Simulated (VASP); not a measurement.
# LuSb (Fm-3m) in VASP: further runs

Runs on LuSb. Level: LDA. Tasks: single point.

Everything below comes from runs of VASP 6.6.1. Logs are shortened: lines on timing, memory, paths and dates and some standing lists are left out, and cuts for length are marked.

## (1) The cell of the first run

The structure is cubic, space group Fm-3m (No. 225). Conventional cell: a = 5.643 Å, b = 5.643 Å, c = 5.643 Å, α = 90.00°, β = 90.00°, γ = 90.00°. Within 3.7 Å of Lu (site symmetry m-3m) lie 6 Sb at 2.82 Å. Within 3.7 Å of Sb (site symmetry m-3m) lie 6 Lu at 2.82 Å.

## (2) Single point, LDA

The input, INCAR:

```
SYSTEM = LuSb
PREC = Accurate
ENCUT = 520
EDIFF = 1E-7
ISMEAR = -1
SIGMA = 0.05
LREAL = .FALSE.
LASPH = .TRUE.
NELM = 60
ALGO = Normal
ISIF = 2
LWAVE = .FALSE.
LCHARG = .FALSE.
GGA = CA
NBANDS = 22
```

The input, KPOINTS:

```
regular mesh
0
G
  10 10 10
  0 0 0
```

The input, POSCAR:

```
LuSb
1.0
    0.0000000000      2.8214648260      2.8214648260
    2.8214648260      0.0000000000      2.8214648260
    2.8214648260      2.8214648260      0.0000000000
Lu Sb
1 1
Direct
    0.0000000000      0.0000000000      0.0000000000
    0.5000000000      0.5000000000      0.5000000000
```

Potentials or basis: VASP PAW PBE potentials, release 64 (Lu, Sb).

Started as:

```sh
$ cat potpaw_PBE.64/Lu/POTCAR potpaw_PBE.64/Sb/POTCAR > POTCAR
$ mpirun -np 1 vasp_std > vasp.out
```

OUTCAR:

```text
SYSTEM = LuSb
   PREC = Accurate
   ENCUT = 520
   EDIFF = 1E-7
   ISMEAR = -1
   LREAL = .FALSE.
   LASPH = .TRUE.
   NELM = 60
   ISIF = 2
   GGA = CA

 ion  position               nearest neighbor table
   1  0.000  0.000  0.000-   2 2.82   2 2.82   2 2.82   2 2.82   2 2.82   2 2.82
   2  0.500  0.500  0.500-   1 2.82   1 2.82   1 2.82   1 2.82   1 2.82   1 2.82

  LATTYP: Found a face centered cubic cell.
 ALAT       =     5.6429296520

  Lattice vectors:

 A1 = (   0.0000000000,   2.8214648260,   2.8214648260)
 A2 = (   2.8214648260,   0.0000000000,   2.8214648260)
 A3 = (   2.8214648260,   2.8214648260,   0.0000000000)

Analysis of symmetry for initial positions (statically):
=====================================================================
 Subroutine PRICEL returns:
 Original cell was already a primitive cell.

 Routine SETGRP: Setting up the symmetry group for a
 face centered cubic supercell.

 Subroutine GETGRP returns: Found 48 space group operations
 (whereof 48 operations were pure point group operations)
 out of a pool of 48 trial point group operations.

The static configuration has the point symmetry O_h .

Analysis of symmetry for dynamics (positions and initial velocities):
=====================================================================
 Subroutine PRICEL returns:
 Original cell was already a primitive cell.

 Routine SETGRP: Setting up the symmetry group for a
 face centered cubic supercell.

 Subroutine GETGRP returns: Found 48 space group operations
 (whereof 48 operations were pure point group operations)
 out of a pool of 48 trial point group operations.

The dynamic configuration has the point symmetry O_h .

 Subroutine INISYM returns: Found 48 space group operations
 (whereof 48 operations are pure point group operations),
 and found     1 'primitive' translations

----------------------------------------------------------------------------------------

                                     Primitive cell

  volume of cell :      44.9215

  direct lattice vectors                    reciprocal lattice vectors
     0.000000000  2.821464826  2.821464826    -0.177212913  0.177212913  0.177212913
     2.821464826  0.000000000  2.821464826     0.177212913 -0.177212913  0.177212913
     2.821464826  2.821464826  0.000000000     0.177212913  0.177212913 -0.177212913

  length of vectors
     3.990153823  3.990153823  3.990153823     0.306941769  0.306941769  0.306941769

  position of ions in fractional coordinates (direct lattice)
     0.000000000  0.000000000  0.000000000
     0.500000000  0.500000000  0.500000000

  ion indices of the primitive-cell ions
   primitive index   ion index
                 1           1
                 2           2

----------------------------------------------------------------------------------------

 KPOINTS: regular mesh

Automatic generation of k-mesh.
 Grid dimensions read from file:
 generate k-points for:   10   10   10

 Generating k-lattice:

  Cartesian coordinates                     Fractional coordinates (reciprocal lattice)
    -0.017721291  0.017721291  0.017721291     0.100000000  0.000000000  0.000000000
     0.017721291 -0.017721291  0.017721291     0.000000000  0.100000000  0.000000000
     0.017721291  0.017721291 -0.017721291     0.000000000  0.000000000  0.100000000

  Length of vectors
     0.030694177  0.030694177  0.030694177

  Shift w.r.t. Gamma in fractional coordinates (k-lattice)
     0.000000000  0.000000000  0.000000000

 Subroutine IBZKPT returns following result:
 ===========================================

 Found     47 irreducible k-points:

 Following reciprocal coordinates:
            Coordinates               Weight
  0.000000  0.000000  0.000000      1.000000
  0.100000  0.000000  0.000000      8.000000
  0.200000  0.000000  0.000000      8.000000
  0.300000  0.000000  0.000000      8.000000
  0.400000  0.000000  0.000000      8.000000
  0.500000  0.000000  0.000000      4.000000
[... 16 lines left out ...]
  0.300000  0.300000  0.000000      6.000000
  0.400000  0.300000  0.000000     24.000000
 [... further k-points ...]
   k-points           NKPTS =     47   k-points in BZ     NKDIM =     47   number of bands    NBANDS=     22
   number of dos      NEDOS =    301   number of ions     NIONS =      2
   total plane-waves  NPLWV =  27000
   dimension x,y,z NGX =    30 NGY =   30 NGZ =   30
   dimension x,y,z NGXF=    60 NGYF=   60 NGZF=   60
   ions per type =               1   1
   NGX,Y,Z   is equivalent  to a cutoff of  12.50, 12.50, 12.50 a.u.
   NGXF,Y,Z  is equivalent  to a cutoff of  25.00, 25.00, 25.00 a.u.
 SYSTEM =  LuSb
   PREC   = accura    normal or accurate (medium, high low for compatibility)
   ISTART =      0    job   : 0-new  1-cont  2-samecut
   ICHARG =      2    charge: 1-file 2-atom 10-const
   ISPIN  =      1    spin polarized calculation?
   LNONCOLLINEAR =      F non collinear calculations
   LSORBIT =      F    spin-orbit coupling
   LASPH  =      T    aspherical Exc in radial PAW
   ENCUT  =  520.0 eV  38.22 Ry    6.18 a.u.   7.42  7.42  7.42*2*pi/ulx,y,z
   NELM   =     60;   NELMIN=  2; NELMDL= -5     # of ELM steps
   EDIFF  = 0.1E-06   stopping-criterion for ELM
   LREAL  =      F    real-space projection
   EDIFFG = 0.1E-05   stopping-criterion for IOM
   NSW    =      0    number of steps for IOM
   IBRION =     -1    ionic relax: 0-MD 1-quasi-New 2-CG
   NFREE  =      0    steps in history (QN), initial steepest desc. (CG)
   ISIF   =      2    stress and relaxation
   ISYM   =      2    0-nonsym 1-usesym 2-fastsym
   POTIM  = 0.5000    time-step for ionic-motion
   TEBEG  =    0.0;   TEEND  =   0.0 temperature during run
   PSTRESS=    0.0 pullay stress
   NELECT =      30.0000    total number of electrons
   NUPDOWN=      -1.0000    fix difference up-down
   EMIN   =  10.00;   EMAX   =-10.00  energy-range for DOS
   EFERMI =   0.00;   METHOD = LEGACY
   ISMEAR =    -1;   SIGMA  =   0.05  broadening in eV -4-tet -1-fermi 0-gaus
   EFERMI_NEDOS =   21; number of points for ismear=-14 and -15
   IALGO  =     38    algorithm
   IMIX   =      4    mixing-type and parameters
     AMIX     =   0.40;   BMIX     =  1.00
     AMIX_MAG =   1.60;   BMIX_MAG =  1.00
  volume/ion in A,a.u.               =      22.46       151.57
  Fermi-wavevector in a.u.,A,eV,Ry     =   1.430970  2.704142 27.860322  2.047676
  Thomas-Fermi vector in A             =   2.550758
   LORBIT       =      0    0 simple, 1 ext, 2 COOP (PROOUT), +10 PAW based schemes
   GGA     = CA    functional components
   LHFCALC =     F    Hartree Fock is set to
   AEXX    =    0.0000 exact exchange contribution
   IVDW    =     0    specifies the selected vdW correction
   LEPSILON=     F    determine dielectric tensor
   LRPA    =     F    only Hartree local field effects (RPA)
 non-spin polarized calculation
  energy-cutoff  :      520.00
  volume of cell :       44.92
 maximum number of plane-waves:      1243
 NGX is ok and might be reduce to    30
   NGX = 15   NGY = 15   NGZ = 15

 number of electron      30.0000002 magnetization

 Free energy of the ion-electron system (eV)
  ---------------------------------------------------
  ext. energy  EPLUGINS =         0.00000000
  ---------------------------------------------------
  free energy    TOTEN  =       -11.78446094 eV

  energy without entropy =      -11.78216709  energy(sigma->0) =      -11.78331402

 E-fermi :   6.3918     XC(G=0): -11.6356

 val. band max:        6.3614196897   @ k =   0.5000   0.4000   0.0000
 cond. band min:       6.5241275819   @ k =   0.2000   0.2000   0.0000
 fundamental gap:      0.1627078922
 Fermi energy:         6.3918198558

 k-point     1 :       0.0000    0.0000    0.0000
  band No.  band energies     occupation
      1     -49.1880      2.00000
      2     -20.1021      2.00000
      3     -20.1021      2.00000
      4     -20.1021      2.00000
      5      -4.9786      2.00000
      6       1.5606      2.00000
[... 14 lines left out ...]
     21      12.4288      0.00000
     22      13.3620      0.00000

 k-point     2 :       0.1000    0.0000    0.0000
  band No.  band energies     occupation
      1     -49.1876      2.00000
      2     -20.1193      2.00000
      3     -20.1024      2.00000
      4     -20.1024      2.00000
      5      -4.8150      2.00000
      6       1.5558      2.00000
[... 14 lines left out ...]
     21      13.2236      0.00000
     22      13.8339      0.00000

 k-point     3 :       0.2000    0.0000    0.0000
  band No.  band energies     occupation
      1     -49.1864      2.00000
      2     -20.1637      2.00000
      3     -20.1028      2.00000
      4     -20.1028      2.00000
      5      -4.3436      2.00000
      6       1.5401      2.00000
[... 14 lines left out ...]
     21      14.4394      0.00000
     22      14.9285      0.00000

 k-point     4 :       0.3000    0.0000    0.0000
  band No.  band energies     occupation
      1     -49.1849      2.00000
      2     -20.2177      2.00000
      3     -20.1034      2.00000
      4     -20.1034      2.00000
      5      -3.6288      2.00000
      6       1.4996      2.00000
[... 14 lines left out ...]
     21      13.2628      0.00000
     22      16.2742      0.00000

 k-point     5 :       0.4000    0.0000    0.0000
  band No.  band energies     occupation
      1     -49.1837      2.00000
      2     -20.2606      2.00000
      3     -20.1039      2.00000
      4     -20.1039      2.00000
      5      -2.8255      2.00000
      6       1.2317      2.00000
[... 417 lines left out ...]
 k-point    22 :      -0.2000    0.2000    0.0000
  band No.  band energies     occupation
      1     -49.1843      2.00000
      2     -20.2039      2.00000
      3     -20.1443      2.00000
      4     -20.0983      2.00000
      5      -3.4726      2.00000
      6       1.5195      2.00000
[... 14 lines left out ...]
     21      14.9280      0.00000
     22      15.6832      0.00000

 k-point    23 :       0.3000    0.3000    0.0000
  band No.  band energies     occupation
      1     -49.1836      2.00000
      2     -20.1936      2.00000
      3     -20.1393      2.00000
      4     -20.1393      2.00000
      5      -3.5376      2.00000
      6       1.5836      2.00000
[... 14 lines left out ...]
     21      13.4208      0.00000
     22      17.2466      0.00000

 k-point    24 :       0.4000    0.3000    0.0000
  band No.  band energies     occupation
      1     -49.1825      2.00000
      2     -20.2177      2.00000
      3     -20.1485      2.00000
      4     -20.1441      2.00000
      5      -3.1950      2.00000
      6       1.5751      2.00000
[... 14 lines left out ...]
     21      13.1407      0.00000
     22      16.9280      0.00000

 [... further k-points ...]

------------------------ aborting loop because EDIFF is reached ----------------------------------------

  FORCE on cell =-STRESS in cart. coord.  units (eV):
  Direction    XX          YY          ZZ          XY          YZ          ZX
  --------------------------------------------------------------------------------------
  -------------------------------------------------------------------------------------
  Total        4.2985698      4.2985698      4.2985698     -0.0000000     -0.0000000      0.0000000
  in kB      153.3135867    153.3135867    153.3135867     -0.0000000     -0.0000000      0.0000000
  external PRESSURE =     153.3135867 kB  Pullay stress =       0.0000000 kB

 VOLUME and BASIS-vectors are now :
 -----------------------------------------------------------------------------
  energy-cutoff  :      520.00
  volume of cell :       44.92
      direct lattice vectors                 reciprocal lattice vectors
     0.000000000  2.821464826  2.821464826    -0.177212913  0.177212913  0.177212913
     2.821464826  0.000000000  2.821464826     0.177212913 -0.177212913  0.177212913
     2.821464826  2.821464826  0.000000000     0.177212913  0.177212913 -0.177212913

 POSITION                                       TOTAL-FORCE (eV/Angst)
 -----------------------------------------------------------------------------------
      0.00000      0.00000      0.00000        -0.000000      0.000000     -0.000000
      2.82146      2.82146      2.82146         0.000000     -0.000000      0.000000
 -----------------------------------------------------------------------------------
    total drift:                               -0.000000      0.000000      0.000000

  FREE ENERGIE OF THE ION-ELECTRON SYSTEM (eV)
  ---------------------------------------------------
  free  energy   TOTEN  =       -11.7844609428 eV

  energy  without entropy=      -11.7821670906  energy(sigma->0) =      -11.78331402
```

Run time: 29 s. Hardware: 1 thread of AMD EPYC 9R45 (Zen 5), shared host; peak memory 0.16 GiB.

What came out:

```
Free energy            : -11.7845 eV
Pressure               : 15.3 GPa
Band gap on the k mesh : zero (bands 15 and 16 overlap by 1.66 eV)
```

Levels at points of the mesh, in eV from the Fermi level:
```
           k point  band 11  band 12  band 13  band 14  band 15  band 16  band 17  band 18  band 19  band 20
(0.00, 0.00, 0.00)    -4.73    -4.73     1.09     1.09     1.09     1.58     1.58     1.58     2.22     2.22
(0.50, 0.00, 0.00)    -4.75    -4.73    -4.72    -2.19    -2.19     3.69     3.69     3.75     4.13     7.16
(0.50, 0.50, 0.00)    -4.76    -4.74    -3.54    -1.04    -0.54    -0.54     2.83     3.45     4.75     4.75
```

Caveat: the cell stands under pressure; the PAW data sets were made with another functional, which shifts forces and pressure a little; spin-orbit coupling is left out, which moves the levels of the heavy elements.

## (3) Single point, LDA

This run uses another cell than the first one, of 28.08 Å³/atom.

The input, INCAR:

```
  PREC = Accurate
  ENCUT = 520
  EDIFF = 1E-6
  ISMEAR = -1
  SIGMA = 0.05
  LREAL = F
  LASPH = T
  NELM = 80
  ALGO = Normal
  ISIF = 2
  LWAVE = F
  LCHARG = F
  GGA = CA
  NBANDS = 22
```

The input, KPOINTS:

```
regular mesh
0
Gamma
  10 10 10
```

The input, POSCAR:

```
LuSb
1.0
    0.0000000000      3.0393308489      3.0393308489
    3.0393308489      0.0000000000      3.0393308489
    3.0393308489      3.0393308489      0.0000000000
Lu Sb
1 1
Direct
    0.0000000000      0.0000000000      0.0000000000
    0.5000000000      0.5000000000      0.5000000000
```

Potentials or basis: VASP PAW PBE potentials, release 64 (Lu, Sb).

Started as:

```sh
$ cat potpaw_PBE.64/Lu/POTCAR potpaw_PBE.64/Sb/POTCAR > POTCAR
$ mpirun -np 1 vasp_std > vasp.out
```

OUTCAR:

```text
PREC = Accurate
   ENCUT = 520
   EDIFF = 1E-6
   ISMEAR = -1
   LREAL = F
   LASPH = T
   NELM = 80
   ISIF = 2
   GGA = CA

 ion  position               nearest neighbor table
   1  0.000  0.000  0.000-   2 3.04   2 3.04   2 3.04   2 3.04   2 3.04   2 3.04
   2  0.500  0.500  0.500-   1 3.04   1 3.04   1 3.04   1 3.04   1 3.04   1 3.04

  LATTYP: Found a face centered cubic cell.
 ALAT       =     6.0786616978

  Lattice vectors:

 A1 = (   0.0000000000,   3.0393308489,   3.0393308489)
 A2 = (   3.0393308489,   0.0000000000,   3.0393308489)
 A3 = (   3.0393308489,   3.0393308489,   0.0000000000)

Analysis of symmetry for initial positions (statically):
=====================================================================
 Subroutine PRICEL returns:
 Original cell was already a primitive cell.

 Routine SETGRP: Setting up the symmetry group for a
 face centered cubic supercell.

 Subroutine GETGRP returns: Found 48 space group operations
 (whereof 48 operations were pure point group operations)
 out of a pool of 48 trial point group operations.

The static configuration has the point symmetry O_h .
[... 156 lines left out ...]
  free energy    TOTEN  =       -12.05156846 eV

  energy without entropy =      -12.04843969  energy(sigma->0) =      -12.05000407

 E-fermi :   4.6700     XC(G=0): -10.5410

 val. band max:        4.6643191328   @ k =   0.5000   0.4000   0.0000
 cond. band min:       4.7575907400   @ k =   0.1000   0.0000   0.0000
 fundamental gap:      0.0932716072
 Fermi energy:         4.6699629872

 k-point     1 :       0.0000    0.0000    0.0000
  band No.  band energies     occupation
      1     -51.6748      2.00000
      2     -22.5121      2.00000
      3     -22.5121      2.00000
      4     -22.5121      2.00000
      5      -5.7513      2.00000
      6      -0.7492      2.00000
[... 589 lines left out ...]
     21       9.7675      0.00000
     22      13.5758      0.00000

 [... further k-points ...]

------------------------ aborting loop because EDIFF is reached ----------------------------------------

  FORCE on cell =-STRESS in cart. coord.  units (eV):
  Direction    XX          YY          ZZ          XY          YZ          ZX
  --------------------------------------------------------------------------------------
  -------------------------------------------------------------------------------------
  Total       -1.4950540     -1.4950540     -1.4950540      0.0000000      0.0000000     -0.0000000
  in kB      -42.6582988    -42.6582988    -42.6582988      0.0000000      0.0000000     -0.0000000
  external PRESSURE =     -42.6582988 kB  Pullay stress =       0.0000000 kB

 VOLUME and BASIS-vectors are now :
 -----------------------------------------------------------------------------
  energy-cutoff  :      520.00
  volume of cell :       56.15
      direct lattice vectors                 reciprocal lattice vectors
     0.000000000  3.039330849  3.039330849    -0.164509895  0.164509895  0.164509895
     3.039330849  0.000000000  3.039330849     0.164509895 -0.164509895  0.164509895
     3.039330849  3.039330849  0.000000000     0.164509895  0.164509895 -0.164509895

 POSITION                                       TOTAL-FORCE (eV/Angst)
 -----------------------------------------------------------------------------------
      0.00000      0.00000      0.00000         0.000000      0.000000      0.000000
      3.03933      3.03933      3.03933        -0.000000     -0.000000     -0.000000
 -----------------------------------------------------------------------------------
    total drift:                                0.000000     -0.000000     -0.000000

  FREE ENERGIE OF THE ION-ELECTRON SYSTEM (eV)
  ---------------------------------------------------
  free  energy   TOTEN  =       -12.0515684626 eV

  energy  without entropy=      -12.0484396870  energy(sigma->0) =      -12.05000407
```

OSZICAR:

```text
N       E                     dE             d eps       ncg     rms          rms(c)
DAV:   1     0.137391502082E+03    0.13739E+03   -0.11785E+04  2790   0.404E+03
DAV:   2    -0.980909785166E+00   -0.13837E+03   -0.13294E+03  2438   0.475E+02
DAV:   3    -0.118986437453E+02   -0.10918E+02   -0.10774E+02  2442   0.813E+01
DAV:   4    -0.123912281964E+02   -0.49258E+00   -0.49095E+00  3018   0.155E+01
DAV:   5    -0.124019859230E+02   -0.10758E-01   -0.10754E-01  2728   0.216E+00    0.615E+00
DAV:   6    -0.120874982290E+02    0.31449E+00   -0.72043E-01  3286   0.241E+01    0.315E+00
DAV:   7    -0.120550904707E+02    0.32408E-01   -0.21246E-01  3144   0.309E+00    0.103E+00
DAV:   8    -0.120515661019E+02    0.35244E-02   -0.25905E-02  3106   0.185E+00    0.199E-01
DAV:   9    -0.120515283366E+02    0.37765E-04   -0.11207E-03  3216   0.449E-01    0.848E-02
DAV:  10    -0.120515778208E+02   -0.49484E-04   -0.24073E-04  2892   0.130E-01    0.199E-02
DAV:  11    -0.120515690004E+02    0.88204E-05   -0.50224E-05  2982   0.453E-02    0.461E-03
DAV:  12    -0.120515684626E+02    0.53776E-06   -0.27389E-06  2488   0.114E-02
   1 F= -.12051568E+02 E0= -.12050004E+02  d E =-.312878E-02
```

Run time: 30 s. Hardware: 1 thread of AMD EPYC 9R45 (Zen 5), shared host; peak memory 0.17 GiB.

What came out:

```
Free energy            : -12.0516 eV
Pressure               : -4.3 GPa
Band gap on the k mesh : zero (bands 15 and 16 overlap by 1.37 eV)
```

Levels at points of the mesh, in eV from the Fermi level:
```tsv
k point	band 12	band 13	band 14	band 15	band 16	band 17	band 18	band 19
(0.00, 0.00, 0.00)	-5.38	0.82	0.82	0.82	1.10	1.10	1.10	1.84
(0.50, 0.00, 0.00)	-5.36	-4.90	-1.88	-1.88	2.97	3.09	3.09	3.39
(0.50, 0.50, 0.00)	-5.39	-3.30	-0.90	-0.90	-0.55	1.54	2.76	3.83
```

Caveat: the cell stands under tension; the PAW data sets were made with another functional, which shifts forces and pressure a little; spin-orbit coupling is left out, which moves the levels of the heavy elements.
